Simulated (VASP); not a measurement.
# LuSb (Fm-3m) in VASP: single point with PBEsol

Aim: the single point of LuSb with PBEsol.

All numbers are computed with VASP 6.6.1; they aren't measurements. Logs are shortened: lines on timing, memory, paths and dates and some standing lists are left out, and cuts for length are marked.

## (1) The cell of the first run

Symmetry: Fm-3m, No. 225, cubic system. The conventional cell has a = 5.996 Å, b = 5.996 Å, c = 5.996 Å, α = 90.00°, β = 90.00°, γ = 90.00°. Within 3.9 Å of Lu (site symmetry m-3m) lie 6 Sb at 3.00 Å. Sb (site symmetry m-3m) has 6 Lu at 3.00 Å within 3.9 Å.

## (2) Single point, PBEsol

The input, INCAR:

```
  PREC = Accurate
  ENCUT = 600
  EDIFF = 1E-6
  ISMEAR = -1
  SIGMA = 0.1
  LREAL = False
  LASPH = True
  NELM = 120
  ALGO = Normal
  ISIF = 2
  LWAVE = False
  LCHARG = True
  GGA = PS
  LELF = True
  LVHAR = True
  NBANDS = 22
  GGA_COMPAT = False
```

The input, KPOINTS:

```
Automatic mesh
0
Gamma
  12 12 12
```

The input, POSCAR:

```
LuSb
1.0
    0.0000000000      2.9982010646      2.9982010646
    2.9982010646      0.0000000000      2.9982010646
    2.9982010646      2.9982010646      0.0000000000
Lu Sb
1 1
Direct
    0.0000000000      0.0000000000      0.0000000000
    0.5000000000      0.5000000000      0.5000000000
```

Potentials or basis: VASP PAW PBE potentials, release 64 (Lu, Sb).

Launch:

```
cat potpaw_PBE.64/Lu/POTCAR potpaw_PBE.64/Sb/POTCAR > POTCAR
mpirun -np 1 vasp_std > vasp.out
```

OUTCAR:

```text
PREC = Accurate
   ENCUT = 600
   EDIFF = 1E-6
   ISMEAR = -1
   LREAL = False
   LASPH = True
   NELM = 120
   ISIF = 2
   GGA = PS

 ion  position               nearest neighbor table
   1  0.000  0.000  0.000-   2 3.00   2 3.00   2 3.00   2 3.00   2 3.00   2 3.00
   2  0.500  0.500  0.500-   1 3.00   1 3.00   1 3.00   1 3.00   1 3.00   1 3.00

  LATTYP: Found a face centered cubic cell.
 ALAT       =     5.9964021292

  Lattice vectors:

 A1 = (   0.0000000000,   2.9982010646,   2.9982010646)
 A2 = (   2.9982010646,   0.0000000000,   2.9982010646)
 A3 = (   2.9982010646,   2.9982010646,   0.0000000000)

Analysis of symmetry for initial positions (statically):
=====================================================================
 Subroutine PRICEL returns:
 Original cell was already a primitive cell.

 Routine SETGRP: Setting up the symmetry group for a
 face centered cubic supercell.

 Subroutine GETGRP returns: Found 48 space group operations
 (whereof 48 operations were pure point group operations)
 out of a pool of 48 trial point group operations.

The static configuration has the point symmetry O_h .

Analysis of symmetry for dynamics (positions and initial velocities):
=====================================================================
 Subroutine PRICEL returns:
 Original cell was already a primitive cell.

 Routine SETGRP: Setting up the symmetry group for a
 face centered cubic supercell.

 Subroutine GETGRP returns: Found 48 space group operations
 (whereof 48 operations were pure point group operations)
 out of a pool of 48 trial point group operations.

The dynamic configuration has the point symmetry O_h .

 Subroutine INISYM returns: Found 48 space group operations
 (whereof 48 operations are pure point group operations),
 and found     1 'primitive' translations

----------------------------------------------------------------------------------------

                                     Primitive cell

  volume of cell :      53.9029

  direct lattice vectors                    reciprocal lattice vectors
     0.000000000  2.998201065  2.998201065    -0.166766667  0.166766667  0.166766667
     2.998201065  0.000000000  2.998201065     0.166766667 -0.166766667  0.166766667
     2.998201065  2.998201065  0.000000000     0.166766667  0.166766667 -0.166766667

  length of vectors
     4.240096608  4.240096608  4.240096608     0.288848341  0.288848341  0.288848341

  position of ions in fractional coordinates (direct lattice)
     0.000000000  0.000000000  0.000000000
     0.500000000  0.500000000  0.500000000

  ion indices of the primitive-cell ions
   primitive index   ion index
                 1           1
                 2           2

----------------------------------------------------------------------------------------

 KPOINTS: Automatic mesh

Automatic generation of k-mesh.
 Grid dimensions read from file:
 generate k-points for:   12   12   12

 Generating k-lattice:

  Cartesian coordinates                     Fractional coordinates (reciprocal lattice)
    -0.013897222  0.013897222  0.013897222     0.083333333  0.000000000  0.000000000
     0.013897222 -0.013897222  0.013897222     0.000000000  0.083333333  0.000000000
     0.013897222  0.013897222 -0.013897222     0.000000000  0.000000000  0.083333333

  Length of vectors
     0.024070695  0.024070695  0.024070695

  Shift w.r.t. Gamma in fractional coordinates (k-lattice)
     0.000000000  0.000000000  0.000000000

 Subroutine IBZKPT returns following result:
 ===========================================

 Found     72 irreducible k-points:

 Following reciprocal coordinates:
            Coordinates               Weight
  0.000000  0.000000  0.000000      1.000000
  0.083333  0.000000  0.000000      8.000000
  0.166667  0.000000  0.000000      8.000000
  0.250000  0.000000  0.000000      8.000000
  0.333333  0.000000  0.000000      8.000000
  0.416667  0.000000  0.000000      8.000000
[... 16 lines left out ...]
  0.500000  0.166667  0.000000     24.000000
 -0.416667  0.166667  0.000000     24.000000
 [... further k-points ...]
   k-points           NKPTS =     72   k-points in BZ     NKDIM =     72   number of bands    NBANDS=     22
   number of dos      NEDOS =    301   number of ions     NIONS =      2
   total plane-waves  NPLWV =  46656
   dimension x,y,z NGX =    36 NGY =   36 NGZ =   36
   dimension x,y,z NGXF=    72 NGYF=   72 NGZF=   72
   ions per type =               1   1
   NGX,Y,Z   is equivalent  to a cutoff of  14.11, 14.11, 14.11 a.u.
   NGXF,Y,Z  is equivalent  to a cutoff of  28.23, 28.23, 28.23 a.u.
 SYSTEM =  unknown system
   PREC   = accura    normal or accurate (medium, high low for compatibility)
   ISTART =      0    job   : 0-new  1-cont  2-samecut
   ICHARG =      2    charge: 1-file 2-atom 10-const
   ISPIN  =      1    spin polarized calculation?
   LNONCOLLINEAR =      F non collinear calculations
   LSORBIT =      F    spin-orbit coupling
   LASPH  =      T    aspherical Exc in radial PAW
   ENCUT  =  600.0 eV  44.10 Ry    6.64 a.u.   8.47  8.47  8.47*2*pi/ulx,y,z
   NELM   =    120;   NELMIN=  2; NELMDL= -5     # of ELM steps
   EDIFF  = 0.1E-05   stopping-criterion for ELM
   LREAL  =      F    real-space projection
   EDIFFG = 0.1E-04   stopping-criterion for IOM
   NSW    =      0    number of steps for IOM
   IBRION =     -1    ionic relax: 0-MD 1-quasi-New 2-CG
   NFREE  =      0    steps in history (QN), initial steepest desc. (CG)
   ISIF   =      2    stress and relaxation
   ISYM   =      2    0-nonsym 1-usesym 2-fastsym
   POTIM  = 0.5000    time-step for ionic-motion
   TEBEG  =    0.0;   TEEND  =   0.0 temperature during run
   PSTRESS=    0.0 pullay stress
   NELECT =      30.0000    total number of electrons
   NUPDOWN=      -1.0000    fix difference up-down
   EMIN   =  10.00;   EMAX   =-10.00  energy-range for DOS
   EFERMI =   0.00;   METHOD = LEGACY
   ISMEAR =    -1;   SIGMA  =   0.10  broadening in eV -4-tet -1-fermi 0-gaus
   EFERMI_NEDOS =   21; number of points for ismear=-14 and -15
   IALGO  =     38    algorithm
   IMIX   =      4    mixing-type and parameters
     AMIX     =   0.40;   BMIX     =  1.00
     AMIX_MAG =   1.60;   BMIX_MAG =  1.00
  volume/ion in A,a.u.               =      26.95       181.88
  Fermi-wavevector in a.u.,A,eV,Ry     =   1.346618  2.544740 24.672543  1.813381
  Thomas-Fermi vector in A             =   2.474436
   LORBIT       =      0    0 simple, 1 ext, 2 COOP (PROOUT), +10 PAW based schemes
   GGA     = PS    functional components
   LHFCALC =     F    Hartree Fock is set to
   AEXX    =    0.0000 exact exchange contribution
   IVDW    =     0    specifies the selected vdW correction
   LEPSILON=     F    determine dielectric tensor
   LRPA    =     F    only Hartree local field effects (RPA)
 non-spin polarized calculation
  energy-cutoff  :      600.00
  volume of cell :       53.90
 maximum number of plane-waves:      1828
 NGX is ok and might be reduce to    36
   NGX = 17   NGY = 17   NGZ = 17

 number of electron      30.0000006 magnetization

 Free energy of the ion-electron system (eV)
  ---------------------------------------------------
  ext. energy  EPLUGINS =         0.00000000
  ---------------------------------------------------
  free energy    TOTEN  =       -11.55543497 eV

  energy without entropy =      -11.54526697  energy(sigma->0) =      -11.55035097

 E-fermi :   5.0763     XC(G=0): -10.6094

 val. band max:        5.0310658999   @ k =   0.0833   0.0000   0.0000
 cond. band min:       5.1454526554   @ k =   0.4167   0.3333   0.0000
 fundamental gap:      0.1143867555
 Fermi energy:         5.0763401452

 k-point     1 :       0.0000    0.0000    0.0000
  band No.  band energies     occupation
      1     -51.3526      2.00000
      2     -22.0065      2.00000
      3     -22.0065      2.00000
      4     -22.0065      2.00000
      5      -5.4791      2.00000
      6      -0.0907      2.00000
[... 14 lines left out ...]
     21       9.0530      0.00000
     22      11.8275      0.00000

 k-point     2 :       0.0833    0.0000    0.0000
  band No.  band energies     occupation
      1     -51.3525      2.00000
      2     -22.0116      2.00000
      3     -22.0068      2.00000
      4     -22.0068      2.00000
      5      -5.3927      2.00000
      6      -0.0918      2.00000
[... 14 lines left out ...]
     21       9.6537      0.00000
     22      12.0924      0.00000

 k-point     3 :       0.1667    0.0000    0.0000
  band No.  band energies     occupation
      1     -51.3522      2.00000
      2     -22.0252      2.00000
      3     -22.0073      2.00000
      4     -22.0073      2.00000
      5      -5.1409      2.00000
      6      -0.0947      2.00000
[... 14 lines left out ...]
     21      10.8532      0.00000
     22      12.6883      0.00000

 k-point     4 :       0.2500    0.0000    0.0000
  band No.  band energies     occupation
      1     -51.3518      2.00000
      2     -22.0437      2.00000
      3     -22.0081      2.00000
      4     -22.0081      2.00000
      5      -4.7484      2.00000
      6      -0.0979      2.00000
[... 14 lines left out ...]
     21      11.3722      0.00000
     22      13.0740      0.00000

 k-point     5 :       0.3333    0.0000    0.0000
  band No.  band energies     occupation
      1     -51.3514      2.00000
      2     -22.0621      2.00000
      3     -22.0089      2.00000
      4     -22.0089      2.00000
      5      -4.2686      2.00000
      6      -0.0984      2.00000
[... 417 lines left out ...]
 k-point    22 :       0.4167    0.1667    0.0000
  band No.  band energies     occupation
      1     -51.3511      2.00000
      2     -22.0633      2.00000
      3     -22.0176      2.00000
      4     -22.0167      2.00000
      5      -4.0169      2.00000
      6      -0.0848      2.00000
[... 14 lines left out ...]
     21      11.1454      0.00000
     22      12.9589      0.00000

 k-point    23 :       0.5000    0.1667    0.0000
  band No.  band energies     occupation
      1     -51.3509      2.00000
      2     -22.0717      2.00000
      3     -22.0210      2.00000
      4     -22.0152      2.00000
      5      -3.6981      2.00000
      6      -0.0787      2.00000
[... 14 lines left out ...]
     21      11.0600      0.00000
     22      13.3084      0.00000

 k-point    24 :      -0.4167    0.1667    0.0000
  band No.  band energies     occupation
      1     -51.3509      2.00000
      2     -22.0725      2.00000
      3     -22.0239      2.00000
      4     -22.0127      2.00000
      5      -3.6290      2.00000
      6      -0.0772      2.00000
[... 14 lines left out ...]
     21      11.0064      0.00000
     22      13.6799      0.00000

 [... further k-points ...]

------------------------ aborting loop because EDIFF is reached ----------------------------------------

  FORCE on cell =-STRESS in cart. coord.  units (eV):
  Direction    XX          YY          ZZ          XY          YZ          ZX
  --------------------------------------------------------------------------------------
  -------------------------------------------------------------------------------------
  Total        0.0858124      0.0858124      0.0858124     -0.0000000      0.0000000     -0.0000000
  in kB        2.5506349      2.5506349      2.5506349     -0.0000000      0.0000000     -0.0000000
  external PRESSURE =       2.5506349 kB  Pullay stress =       0.0000000 kB

 VOLUME and BASIS-vectors are now :
 -----------------------------------------------------------------------------
  energy-cutoff  :      600.00
  volume of cell :       53.90
      direct lattice vectors                 reciprocal lattice vectors
     0.000000000  2.998201065  2.998201065    -0.166766667  0.166766667  0.166766667
     2.998201065  0.000000000  2.998201065     0.166766667 -0.166766667  0.166766667
     2.998201065  2.998201065  0.000000000     0.166766667  0.166766667 -0.166766667

 POSITION                                       TOTAL-FORCE (eV/Angst)
 -----------------------------------------------------------------------------------
      0.00000      0.00000      0.00000        -0.000000     -0.000000      0.000000
      2.99820      2.99820      2.99820         0.000000      0.000000     -0.000000
 -----------------------------------------------------------------------------------
    total drift:                               -0.000000      0.000000      0.000000

  FREE ENERGIE OF THE ION-ELECTRON SYSTEM (eV)
  ---------------------------------------------------
  free  energy   TOTEN  =       -11.5554349664 eV

  energy  without entropy=      -11.5452669725  energy(sigma->0) =      -11.55035097
```

It took 1.8 min on 1 thread of Intel Xeon 8481C, shared host; peak memory 0.29 GiB.

What came out:

| Item | Value |
| --- | --- |
| Free energy | -11.5554 eV |
| Pressure | 0.3 GPa |
| Band gap on the k mesh | zero (bands 15 and 16 overlap by 1.56 eV) |

Caveat: the PAW data sets were made with another functional, which shifts forces and pressure a little; spin-orbit coupling is left out, which moves the levels of the heavy elements.

The gap in the log of VASP goes by the Fermi energy; the results here count the filled bands.